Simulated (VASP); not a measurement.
# CaFe2P2 (I4/mmm) in VASP: single point with PBEsol

Aim: the single point of CaFe2P2 with PBEsol.

Everything below comes from runs of VASP 6.6.1. Logs are shortened: lines on timing, memory, paths and dates and some standing lists are left out, and cuts for length are marked.

**1. The cell of the first run**

It takes space group I4/mmm (No. 139, tetragonal). The conventional cell has a = 3.855 Å, b = 3.855 Å, c = 9.985 Å, α = 90.00°, β = 90.00°, γ = 90.00°. Within 4.1 Å of Ca (site symmetry 4/mmm) lie 10 P at 3.08 to 3.56 Å and 8 Fe at 3.15 Å and 4 Ca at 3.85 Å. Within 2.9 Å of Fe (site symmetry -4m2) lie 4 P at 2.20 Å and 4 Fe at 2.73 Å. Within 2.9 Å of P (site symmetry 4mm) lie 4 Fe at 2.20 Å and 1 P at 2.87 Å.

**2. Single point, PBEsol**

Contents of INCAR:

```
PREC = Accurate ; ENCUT = 520
EDIFF = 1E-7 ; ISMEAR = 0
SIGMA = 0.05 ; LREAL = F
LASPH = T ; NELM = 60
ALGO = Normal ; ISIF = 2
LWAVE = F ; LCHARG = T
GGA = PS ; LELF = T
LVHAR = T ; NBANDS = 26
```

Contents of KPOINTS:

```
Automatic mesh
0
Gamma
  14 14 14
```

Contents of POSCAR:

```
CaFe2P2
1.0
   -1.9275000000      1.9275000000      4.9925000000
    1.9275000000     -1.9275000000      4.9925000000
    1.9275000000      1.9275000000     -4.9925000000
Ca Fe P
1 2 2
Direct
    0.0000000000      0.0000000000      0.0000000000
    0.7500000000      0.2500000000      0.5000000000
    0.2500000000      0.7500000000      0.5000000000
    0.3561616505      0.3561616505      0.0000000000
    0.6438383495      0.6438383495      0.0000000000
```

Potentials or basis: VASP PAW PBE potentials, release 64 (Ca_sv, Fe, P).

Started as:

```sh
$ cat potpaw_PBE.64/Ca_sv/POTCAR potpaw_PBE.64/Fe/POTCAR potpaw_PBE.64/P/POTCAR > POTCAR
$ mpirun -np 1 vasp_std > vasp.out
```

OUTCAR:

```text
PREC = Accurate
   ENCUT = 520
   EDIFF = 1E-7
   ISMEAR = 0
   LREAL = F
   LASPH = T
   NELM = 60
   ISIF = 2
   GGA = PS

 ion  position               nearest neighbor table
   1  0.000  0.000  0.000-
   2  0.750  0.250  0.500-   4 2.20   5 2.20   4 2.20   5 2.20   3 2.73   3 2.73   3 2.73   3 2.73

   3  0.250  0.750  0.500-   4 2.20   5 2.20   4 2.20   5 2.20   2 2.73   2 2.73   2 2.73   2 2.73

   4  0.356  0.356  0.000-   2 2.20   3 2.20   3 2.20   2 2.20   5 2.87
   5  0.644  0.644  0.000-   3 2.20   2 2.20   2 2.20   3 2.20   4 2.87

  LATTYP: Found a body centered tetragonal cell.
 ALAT       =     3.8550000000
 C/A-ratio  =     2.5901426719

  Lattice vectors:

 A1 = (  -1.9275000000,   1.9275000000,   4.9925000000)
 A2 = (   1.9275000000,  -1.9275000000,   4.9925000000)
 A3 = (   1.9275000000,   1.9275000000,  -4.9925000000)

Analysis of symmetry for initial positions (statically):
=====================================================================
 Subroutine PRICEL returns:
 Original cell was already a primitive cell.

 Routine SETGRP: Setting up the symmetry group for a
 body centered tetragonal supercell.

 Subroutine GETGRP returns: Found 16 space group operations
 (whereof 16 operations were pure point group operations)
 out of a pool of 16 trial point group operations.

The static configuration has the point symmetry D_4h.

Analysis of symmetry for dynamics (positions and initial velocities):
=====================================================================
 Subroutine PRICEL returns:
 Original cell was already a primitive cell.

 Routine SETGRP: Setting up the symmetry group for a
 body centered tetragonal supercell.

 Subroutine GETGRP returns: Found 16 space group operations
 (whereof 16 operations were pure point group operations)
 out of a pool of 16 trial point group operations.

The dynamic configuration has the point symmetry D_4h.

 Subroutine INISYM returns: Found 16 space group operations
 (whereof 16 operations are pure point group operations),
 and found     1 'primitive' translations

----------------------------------------------------------------------------------------

                                     Primitive cell

  volume of cell :      74.1937

  direct lattice vectors                    reciprocal lattice vectors
    -1.927500000  1.927500000  4.992500000     0.000000000  0.259403372  0.100150225
     1.927500000 -1.927500000  4.992500000     0.259403372  0.000000000  0.100150225
     1.927500000  1.927500000 -4.992500000     0.259403372  0.259403372  0.000000000

  length of vectors
     5.688195562  5.688195562  5.688195562     0.278065059  0.278065059  0.366851767

  position of ions in fractional coordinates (direct lattice)
     0.000000000  0.000000000  0.000000000
     0.750000000  0.250000000  0.500000000
     0.250000000  0.750000000  0.500000000
     0.356161650  0.356161650  0.000000000
     0.643838350  0.643838350  0.000000000

  ion indices of the primitive-cell ions
   primitive index   ion index
                 1           1
                 2           2
                 3           3
                 4           4
                 5           5

----------------------------------------------------------------------------------------

 KPOINTS: Automatic mesh

Automatic generation of k-mesh.
 Grid dimensions read from file:
 generate k-points for:   14   14   14

 Generating k-lattice:

  Cartesian coordinates                     Fractional coordinates (reciprocal lattice)
     0.000000000  0.018528812  0.007153588     0.071428571  0.000000000  0.000000000
     0.018528812  0.000000000  0.007153588     0.000000000  0.071428571  0.000000000
     0.018528812  0.018528812  0.000000000     0.000000000  0.000000000  0.071428571

  Length of vectors
     0.019861790  0.019861790  0.026203698

  Shift w.r.t. Gamma in fractional coordinates (k-lattice)
     0.000000000  0.000000000  0.000000000

 Subroutine IBZKPT returns following result:
 ===========================================

 Found    244 irreducible k-points:

 Following reciprocal coordinates:
            Coordinates               Weight
  0.000000  0.000000  0.000000      1.000000
  0.071429 -0.000000  0.000000      8.000000
  0.142857 -0.000000  0.000000      8.000000
  0.214286 -0.000000  0.000000      8.000000
  0.285714 -0.000000  0.000000      8.000000
  0.357143 -0.000000  0.000000      8.000000
[... 16 lines left out ...]
  0.214286  0.142857  0.000000     16.000000
  0.285714  0.142857  0.000000     16.000000
 [... further k-points ...]
   k-points           NKPTS =    244   k-points in BZ     NKDIM =    244   number of bands    NBANDS=     26
   number of dos      NEDOS =    301   number of ions     NIONS =      5
   total plane-waves  NPLWV =  74088
   dimension x,y,z NGX =    42 NGY =   42 NGZ =   42
   dimension x,y,z NGXF=    84 NGYF=   84 NGZF=   84
   ions per type =               1   2   2
   NGX,Y,Z   is equivalent  to a cutoff of  12.28, 12.28, 12.28 a.u.
   NGXF,Y,Z  is equivalent  to a cutoff of  24.55, 24.55, 24.55 a.u.
 SYSTEM =  unknown system
   PREC   = accura    normal or accurate (medium, high low for compatibility)
   ISTART =      0    job   : 0-new  1-cont  2-samecut
   ICHARG =      2    charge: 1-file 2-atom 10-const
   ISPIN  =      1    spin polarized calculation?
   LNONCOLLINEAR =      F non collinear calculations
   LSORBIT =      F    spin-orbit coupling
   LASPH  =      T    aspherical Exc in radial PAW
   ENCUT  =  520.0 eV  38.22 Ry    6.18 a.u.  10.58 10.58 10.58*2*pi/ulx,y,z
   NELM   =     60;   NELMIN=  2; NELMDL= -5     # of ELM steps
   EDIFF  = 0.1E-06   stopping-criterion for ELM
   LREAL  =      F    real-space projection
   EDIFFG = 0.1E-05   stopping-criterion for IOM
   NSW    =      0    number of steps for IOM
   IBRION =     -1    ionic relax: 0-MD 1-quasi-New 2-CG
   NFREE  =      0    steps in history (QN), initial steepest desc. (CG)
   ISIF   =      2    stress and relaxation
   ISYM   =      2    0-nonsym 1-usesym 2-fastsym
   POTIM  = 0.5000    time-step for ionic-motion
   TEBEG  =    0.0;   TEEND  =   0.0 temperature during run
   PSTRESS=    0.0 pullay stress
   NELECT =      36.0000    total number of electrons
   NUPDOWN=      -1.0000    fix difference up-down
   EMIN   =  10.00;   EMAX   =-10.00  energy-range for DOS
   EFERMI =   0.00;   METHOD = LEGACY
   ISMEAR =     0;   SIGMA  =   0.05  broadening in eV -4-tet -1-fermi 0-gaus
   EFERMI_NEDOS =   21; number of points for ismear=-14 and -15
   IALGO  =     38    algorithm
   IMIX   =      4    mixing-type and parameters
     AMIX     =   0.40;   BMIX     =  1.00
     AMIX_MAG =   1.60;   BMIX_MAG =  1.00
  volume/ion in A,a.u.               =      14.84       100.14
  Fermi-wavevector in a.u.,A,eV,Ry     =   1.286432  2.431003 22.516369  1.654906
  Thomas-Fermi vector in A             =   2.418506
   LORBIT       =      0    0 simple, 1 ext, 2 COOP (PROOUT), +10 PAW based schemes
   GGA     = PS    functional components
   LHFCALC =     F    Hartree Fock is set to
   AEXX    =    0.0000 exact exchange contribution
   IVDW    =     0    specifies the selected vdW correction
   LEPSILON=     F    determine dielectric tensor
   LRPA    =     F    only Hartree local field effects (RPA)
 non-spin polarized calculation
 Gauss-broadening in eV      SIGMA  =   0.05
  energy-cutoff  :      520.00
  volume of cell :       74.19
 maximum number of plane-waves:      2018
   NGX = 21   NGY = 21   NGZ = 21

 number of electron      35.9999997 magnetization

 Free energy of the ion-electron system (eV)
  ---------------------------------------------------
  ext. energy  EPLUGINS =         0.00000000
  ---------------------------------------------------
  free energy    TOTEN  =       -36.18788215 eV

  energy without entropy =      -36.18555676  energy(sigma->0) =      -36.18671946

 E-fermi :   6.8115     XC(G=0): -11.4810

 val. band max:        6.8084930853   @ k =  -0.2857   0.5000   0.1429
 cond. band min:       6.8130170685   @ k =   0.2143   0.1429   0.1429
 fundamental gap:      0.0045239832
 Fermi energy:         6.8114628385

 k-point     1 :       0.0000    0.0000    0.0000
  band No.  band energies     occupation
      1     -33.5442      2.00000
      2     -14.6723      2.00000
      3     -14.6723      2.00000
      4     -14.6684      2.00000
      5      -6.1997      2.00000
      6      -3.3960      2.00000
[... 18 lines left out ...]
     25      11.4932      0.00000
     26      11.7080      0.00000

 k-point     2 :       0.0714   -0.0000    0.0000
  band No.  band energies     occupation
      1     -33.5438      2.00000
      2     -14.6790      2.00000
      3     -14.6716      2.00000
      4     -14.6678      2.00000
      5      -6.1525      2.00000
      6      -3.4134      2.00000
[... 18 lines left out ...]
     25      11.3315      0.00000
     26      11.8541      0.00000

 k-point     3 :       0.1429   -0.0000    0.0000
  band No.  band energies     occupation
      1     -33.5428      2.00000
      2     -14.6976      2.00000
      3     -14.6698      2.00000
      4     -14.6660      2.00000
      5      -6.0146      2.00000
      6      -3.4655      2.00000
[... 18 lines left out ...]
     25      11.5085      0.00000
     26      11.8050      0.00000

 k-point     4 :       0.2143   -0.0000    0.0000
  band No.  band energies     occupation
      1     -33.5414      2.00000
      2     -14.7242      2.00000
      3     -14.6670      2.00000
      4     -14.6634      2.00000
      5      -5.7969      2.00000
      6      -3.5520      2.00000
[... 18 lines left out ...]
     25      11.4472      0.00000
     26      11.8090      0.00000
[... 496 lines left out ...]
      1     -33.5414      2.00000
      2     -14.6977      2.00000
      3     -14.6909      2.00000
      4     -14.6647      2.00000
      5      -5.7965      2.00000
      6      -3.5925      2.00000
[... 18 lines left out ...]
     25      11.3511      0.00000
     26      11.6144      0.00000

 k-point    23 :       0.2143    0.1429    0.0000
  band No.  band energies     occupation
      1     -33.5400      2.00000
      2     -14.7208      2.00000
      3     -14.6903      2.00000
      4     -14.6623      2.00000
      5      -5.5737      2.00000
      6      -3.6772      2.00000
[... 18 lines left out ...]
     25      11.3684      0.00000
     26      11.5395      0.00000

 k-point    24 :       0.2857    0.1429    0.0000
  band No.  band energies     occupation
      1     -33.5384      2.00000
      2     -14.7489      2.00000
      3     -14.6868      2.00000
      4     -14.6592      2.00000
      5      -5.2991      2.00000
      6      -3.7802      2.00000
[... 18 lines left out ...]
     25      11.3716      0.00000
     26      11.4628      0.00000

 [... further k-points ...]
[... 5 lines left out ...]
  --------------------------------------------------------------------------------------
  -------------------------------------------------------------------------------------
  Total       -3.3047986     -3.3047986     -1.9640362      0.0000000      0.0000000     -0.0000000
  in kB      -71.3655704    -71.3655704    -42.4124382      0.0000000      0.0000000     -0.0000000
  external PRESSURE =     -61.7145263 kB  Pullay stress =       0.0000000 kB

 VOLUME and BASIS-vectors are now :
 -----------------------------------------------------------------------------
  energy-cutoff  :      520.00
  volume of cell :       74.19
      direct lattice vectors                 reciprocal lattice vectors
    -1.927500000  1.927500000  4.992500000     0.000000000  0.259403372  0.100150225
     1.927500000 -1.927500000  4.992500000     0.259403372  0.000000000  0.100150225
     1.927500000  1.927500000 -4.992500000     0.259403372  0.259403372  0.000000000

 POSITION                                       TOTAL-FORCE (eV/Angst)
 -----------------------------------------------------------------------------------
      0.00000      0.00000      0.00000        -0.000000     -0.000000      0.000000
      0.00000      1.92750      2.49625        -0.000000     -0.000000     -0.000000
      1.92750      0.00000      2.49625        -0.000000     -0.000000     -0.000000
      0.00000      0.00000      3.55627         0.000000      0.000000      0.052627
      0.00000      0.00000      6.42873        -0.000000     -0.000000     -0.052627
 -----------------------------------------------------------------------------------
    total drift:                                0.000000     -0.000000      0.000000

  FREE ENERGIE OF THE ION-ELECTRON SYSTEM (eV)
  ---------------------------------------------------
  free  energy   TOTEN  =       -36.1878821487 eV

  energy  without entropy=      -36.1855567643  energy(sigma->0) =      -36.18671946
```

Run time: 21 min. Hardware: 1 thread of Intel Xeon 8259CL, shared host; peak memory 0.62 GiB.

What came out:

* Free energy: -36.1879 eV
* Pressure: -6.2 GPa
* Largest force: 0.053 eV/Å
* Band gap on the k mesh: zero (bands 18 and 19 overlap by 1.45 eV)

Forces in eV/Å, atoms in the order of the input:
```
Ca   0.000  0.000  0.000
Fe   0.000  0.000  0.000
Fe   0.000  0.000  0.000
P    0.000  0.000  0.053
P    0.000  0.000 -0.053
```

Stress tensor (GPa, compression positive):
```
-7.14  0.00  0.00
 0.00 -7.14  0.00
 0.00  0.00 -4.24
```

Caveat: the cell stands under tension; the PAW data sets were made with another functional, which shifts forces and pressure a little; the run has no spin polarisation.
